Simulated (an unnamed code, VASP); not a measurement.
# SiNi: VASP beside the unnamed code, part 2 of 3

Wanted: the spread between two codes on one cell, functional and k mesh. The cell is taken from a series of runs on this material, whose earlier steps may have relaxed, scaled, displaced or heated it; both programs get it as it stands.

VASP 6.6.1 and the unnamed code.

So far: Set-up; VASP: zone-centre phonons, PBEsol.

## (2) VASP: zone-centre phonons, PBEsol (continued)

Level of this step: PBEsol, no spin polarisation; plane waves and PAW (Si, Ni) (VASP).

From OUTCAR (step 2):

```text
ion  position               nearest neighbor table
   1  0.320  0.750  0.086-   8 2.27   7 2.31   7 2.31   6 2.38   5 2.39   5 2.39   4 2.67   4 2.67
                             3 3.15   3 3.15
   2  0.180  0.250  0.586-   7 2.27   8 2.31   8 2.31   5 2.38   6 2.39   6 2.39   3 2.67   3 2.67
                             4 3.15   4 3.15
   3  0.820  0.750  0.414-   6 2.27   5 2.31   5 2.31   8 2.38   7 2.39   7 2.39   2 2.67   2 2.67
                             1 3.15   1 3.15
   4  0.680  0.250  0.914-   5 2.27   6 2.31   6 2.31   7 2.38   8 2.39   8 2.39   1 2.67   1 2.67
                             2 3.15   2 3.15
   5  0.008  0.250  0.188-   4 2.27   3 2.31   3 2.31   2 2.38   1 2.39   1 2.39   7 2.65   7 2.65
                             8 2.69   8 2.69
   6  0.492  0.750  0.688-   3 2.27   4 2.31   4 2.31   1 2.38   2 2.39   2 2.39   8 2.65   8 2.65
                             7 2.69   7 2.69
   7  0.508  0.250  0.312-   2 2.27   1 2.31   1 2.31   4 2.38   3 2.39   3 2.39   5 2.65   5 2.65
                             6 2.69   6 2.69
   8  0.992  0.750  0.812-   1 2.27   2 2.31   2 2.31   3 2.38   4 2.39   4 2.39   6 2.65   6 2.65
                             5 2.69   5 2.69

  LATTYP: Found a simple orthorhombic cell.
 ALAT       =     3.3753215994
 B/A-ratio  =     1.5176898571
 C/A-ratio  =     1.6501542128

 Subroutine GETGRP returns: Found  8 space group operations
 (whereof  2 operations were pure point group operations)

The static configuration has the point symmetry S_2 .
 The point group associated with its full space group is D_2h.

 Found    140 irreducible k-points:

   k-points           NKPTS =    140   k-points in BZ     NKDIM =    140   number of bands    NBANDS=     36

   dimension x,y,z NGX =    42 NGY =   28 NGZ =   48
   dimension x,y,z NGXF=    84 NGYF=   56 NGZF=   96

   ENCUT  =  600.0 eV  44.10 Ry    6.64 a.u.  10.23  6.74 11.12*2*pi/ulx,y,z

   NELECT =      56.0000    total number of electrons

 k-points in reciprocal lattice and weights: Automatic mesh
   0.00000000  0.00000000  0.00000000       0.002
   0.12500000  0.00000000  0.00000000       0.003
   0.25000000  0.00000000  0.00000000       0.003
   0.37500000  0.00000000  0.00000000       0.003
   0.50000000  0.00000000  0.00000000       0.002
   0.00000000  0.08333333  0.00000000       0.003
   0.12500000  0.08333333  0.00000000       0.007
   0.25000000  0.08333333  0.00000000       0.007
   0.37500000  0.08333333  0.00000000       0.007
[...]
-----------------------------------------------------------------------------------
    total drift:                                0.000000     -0.000000     -0.000000

 Eigenvectors and eigenvalues of the dynamical matrix
 ----------------------------------------------------

   1 f  =   12.154969 THz    76.371920 2PiTHz  405.446109 cm-1    50.268888 meV
             X         Y         Z           dx          dy          dz
      1.640709  2.531491  0.478550     0.432966   -0.000000    0.208671
      0.920636  0.843830  3.263450     0.432966   -0.000000   -0.208671
      4.202055  2.531491  2.306351    -0.432966   -0.000000    0.208671
      3.481982  0.843830  5.091252    -0.432966   -0.000000   -0.208671
      0.043342  0.843830  1.048784     0.136765   -0.000000    0.017109
      2.518003  2.531491  3.833685     0.136765    0.000000   -0.017109
      2.604688  0.843830  1.736117    -0.136765    0.000000    0.017109
      5.079349  2.531491  4.521017    -0.136765    0.000000   -0.017109

   2 f  =   11.591368 THz    72.830715 2PiTHz  386.646430 cm-1    47.938026 meV
             X         Y         Z           dx          dy          dz
      1.640709  2.531491  0.478550     0.247065    0.000000    0.398800
      0.920636  0.843830  3.263450     0.247065    0.000000   -0.398800
      4.202055  2.531491  2.306351     0.247065    0.000000   -0.398800
      3.481982  0.843830  5.091252     0.247065    0.000000    0.398800
      0.043342  0.843830  1.048784    -0.170941   -0.000000    0.026395
      2.518003  2.531491  3.833685    -0.170941    0.000000   -0.026395
      2.604688  0.843830  1.736117    -0.170941   -0.000000   -0.026395
      5.079349  2.531491  4.521017    -0.170941   -0.000000    0.026395

   3 f  =   11.479374 THz    72.127035 2PiTHz  382.910706 cm-1    47.474856 meV
             X         Y         Z           dx          dy          dz
      1.640709  2.531491  0.478550    -0.315968    0.000000   -0.294989
      0.920636  0.843830  3.263450     0.315968   -0.000000   -0.294989
      4.202055  2.531491  2.306351     0.315968    0.000000   -0.294989
      3.481982  0.843830  5.091252    -0.315968   -0.000000   -0.294989
      0.043342  0.843830  1.048784     0.146781    0.000000    0.203964
      2.518003  2.531491  3.833685    -0.146781    0.000000    0.203964
      2.604688  0.843830  1.736117    -0.146781   -0.000000    0.203964
      5.079349  2.531491  4.521017     0.146781    0.000000    0.203964

   4 f  =   10.776453 THz    67.710450 2PiTHz  359.463772 cm-1    44.567808 meV
             X         Y         Z           dx          dy          dz
      1.640709  2.531491  0.478550     0.401405    0.000000    0.196528
      0.920636  0.843830  3.263450    -0.401405   -0.000000    0.196528
      4.202055  2.531491  2.306351     0.401405    0.000000   -0.196528
      3.481982  0.843830  5.091252    -0.401405   -0.000000   -0.196528
      0.043342  0.843830  1.048784    -0.001817   -0.000000    0.224160
      2.518003  2.531491  3.833685     0.001817    0.000000    0.224160
      2.604688  0.843830  1.736117    -0.001817   -0.000000   -0.224160
      5.079349  2.531491  4.521017     0.001817   -0.000000   -0.224160

   5 f  =   10.250981 THz    64.408814 2PiTHz  341.935922 cm-1    42.394632 meV
             X         Y         Z           dx          dy          dz
      1.640709  2.531491  0.478550    -0.000000    0.431990    0.000000
      0.920636  0.843830  3.263450    -0.000000   -0.431990   -0.000000
      4.202055  2.531491  2.306351     0.000000    0.431990    0.000000
      3.481982  0.843830  5.091252     0.000000   -0.431990   -0.000000
      0.043342  0.843830  1.048784     0.000000   -0.251763   -0.000000
      2.518003  2.531491  3.833685     0.000000    0.251763   -0.000000
      2.604688  0.843830  1.736117    -0.000000   -0.251763    0.000000
      5.079349  2.531491  4.521017    -0.000000    0.251763   -0.000000

   6 f  =   10.096540 THz    63.438434 2PiTHz  336.784335 cm-1    41.755917 meV
             X         Y         Z           dx          dy          dz
      1.640709  2.531491  0.478550     0.248818   -0.000000   -0.362500
      0.920636  0.843830  3.263450     0.248818   -0.000000    0.362500
      4.202055  2.531491  2.306351    -0.248818    0.000000   -0.362500
      3.481982  0.843830  5.091252    -0.248818   -0.000000    0.362500
      0.043342  0.843830  1.048784    -0.224804   -0.000000   -0.078398
      2.518003  2.531491  3.833685    -0.224804    0.000000    0.078398
      2.604688  0.843830  1.736117     0.224804    0.000000   -0.078398
      5.079349  2.531491  4.521017     0.224804    0.000000    0.078398

   7 f  =    9.795679 THz    61.548069 2PiTHz  326.748695 cm-1    40.511657 meV
             X         Y         Z           dx          dy          dz
      1.640709  2.531491  0.478550     0.000000    0.411013   -0.000000
      0.920636  0.843830  3.263450     0.000000    0.411013    0.000000
      4.202055  2.531491  2.306351    -0.000000    0.411013   -0.000000
      3.481982  0.843830  5.091252    -0.000000    0.411013    0.000000
      0.043342  0.843830  1.048784    -0.000000   -0.284725   -0.000000
      2.518003  2.531491  3.833685     0.000000   -0.284725    0.000000
      2.604688  0.843830  1.736117    -0.000000   -0.284725    0.000000
      5.079349  2.531491  4.521017     0.000000   -0.284725    0.000000

   8 f  =    9.627804 THz    60.493275 2PiTHz  321.148964 cm-1    39.817379 meV
             X         Y         Z           dx          dy          dz
      1.640709  2.531491  0.478550    -0.000000    0.482837    0.000000
      0.920636  0.843830  3.263450     0.000000    0.482837    0.000000
      4.202055  2.531491  2.306351    -0.000000   -0.482837   -0.000000
      3.481982  0.843830  5.091252    -0.000000   -0.482837   -0.000000
      0.043342  0.843830  1.048784     0.000000    0.129878   -0.000000
      2.518003  2.531491  3.833685    -0.000000    0.129878   -0.000000
      2.604688  0.843830  1.736117     0.000000   -0.129878    0.000000
      5.079349  2.531491  4.521017     0.000000   -0.129878    0.000000

   9 f  =    8.837366 THz    55.526806 2PiTHz  294.782786 cm-1    36.548391 meV
             X         Y         Z           dx          dy          dz
      1.640709  2.531491  0.478550    -0.000000    0.487653   -0.000000
      0.920636  0.843830  3.263450    -0.000000   -0.487653   -0.000000
      4.202055  2.531491  2.306351    -0.000000   -0.487653    0.000000
      3.481982  0.843830  5.091252    -0.000000    0.487653    0.000000
      0.043342  0.843830  1.048784     0.000000    0.110429    0.000000
      2.518003  2.531491  3.833685     0.000000   -0.110429   -0.000000
      2.604688  0.843830  1.736117     0.000000   -0.110429   -0.000000
      5.079349  2.531491  4.521017     0.000000    0.110429    0.000000

  10 f  =    8.801372 THz    55.300653 2PiTHz  293.582175 cm-1    36.399534 meV
             X         Y         Z           dx          dy          dz
      1.640709  2.531491  0.478550    -0.317550   -0.000000    0.281123
      0.920636  0.843830  3.263450    -0.317550    0.000000   -0.281123
      4.202055  2.531491  2.306351    -0.317550    0.000000   -0.281123
      3.481982  0.843830  5.091252    -0.317550   -0.000000    0.281123
      0.043342  0.843830  1.048784     0.219717   -0.000000    0.147840
      2.518003  2.531491  3.833685     0.219717    0.000000   -0.147840
      2.604688  0.843830  1.736117     0.219717    0.000000   -0.147840
      5.079349  2.531491  4.521017     0.219717   -0.000000    0.147840

  11 f  =    8.702940 THz    54.682186 2PiTHz  290.298839 cm-1    35.992453 meV
             X         Y         Z           dx          dy          dz
      1.640709  2.531491  0.478550    -0.196408    0.000000    0.452137
      0.920636  0.843830  3.263450     0.196408   -0.000000    0.452137
      4.202055  2.531491  2.306351    -0.196408   -0.000000   -0.452137
      3.481982  0.843830  5.091252     0.196408    0.000000   -0.452137
    [... 145 further lines ...]
      2.604688  0.843830  1.736117    -0.000000    0.411013    0.000000
      5.079349  2.531491  4.521017    -0.000000    0.411013    0.000000

 ELASTIC MODULI CONTR FROM IONIC RELAXATION (kBar)
 Direction    XX          YY          ZZ          XY          YZ          ZX
 --------------------------------------------------------------------------------
 XX        -158.3793    151.1305   -204.2467      0.0000      0.0000      0.0000
 YY         151.1305   -350.9408    186.1051     -0.0000     -0.0000     -0.0000
 ZZ        -204.2467    186.1051   -553.4400      0.0000      0.0000      0.0000
 XY           0.0000     -0.0000      0.0000    -13.4841      0.0000     -0.0000
 YZ           0.0000     -0.0000      0.0000      0.0000   -176.3554      0.0000
 ZX           0.0000     -0.0000      0.0000     -0.0000      0.0000    -85.4558
 --------------------------------------------------------------------------------
```

This run has no spin polarisation, so a moment on Ni, if there is one, isn't seen.

(Continued in part 3 of 3.)

[Lines on the potential files, build, host, timing and source positions are cut from VASP's logs without a mark.]

[Logs are printed without paths, hosts, clocks, repeated set-up lines and the standing remarks that a program may print on its own settings, such as how far it seeks lower states.]

[Hosts, paths, dates, database ids (printed as entryN), source tags and the programs' standing remarks are cut or masked in the printed files.]

[VASP runs that did not converge can be left out without a line of their own.]
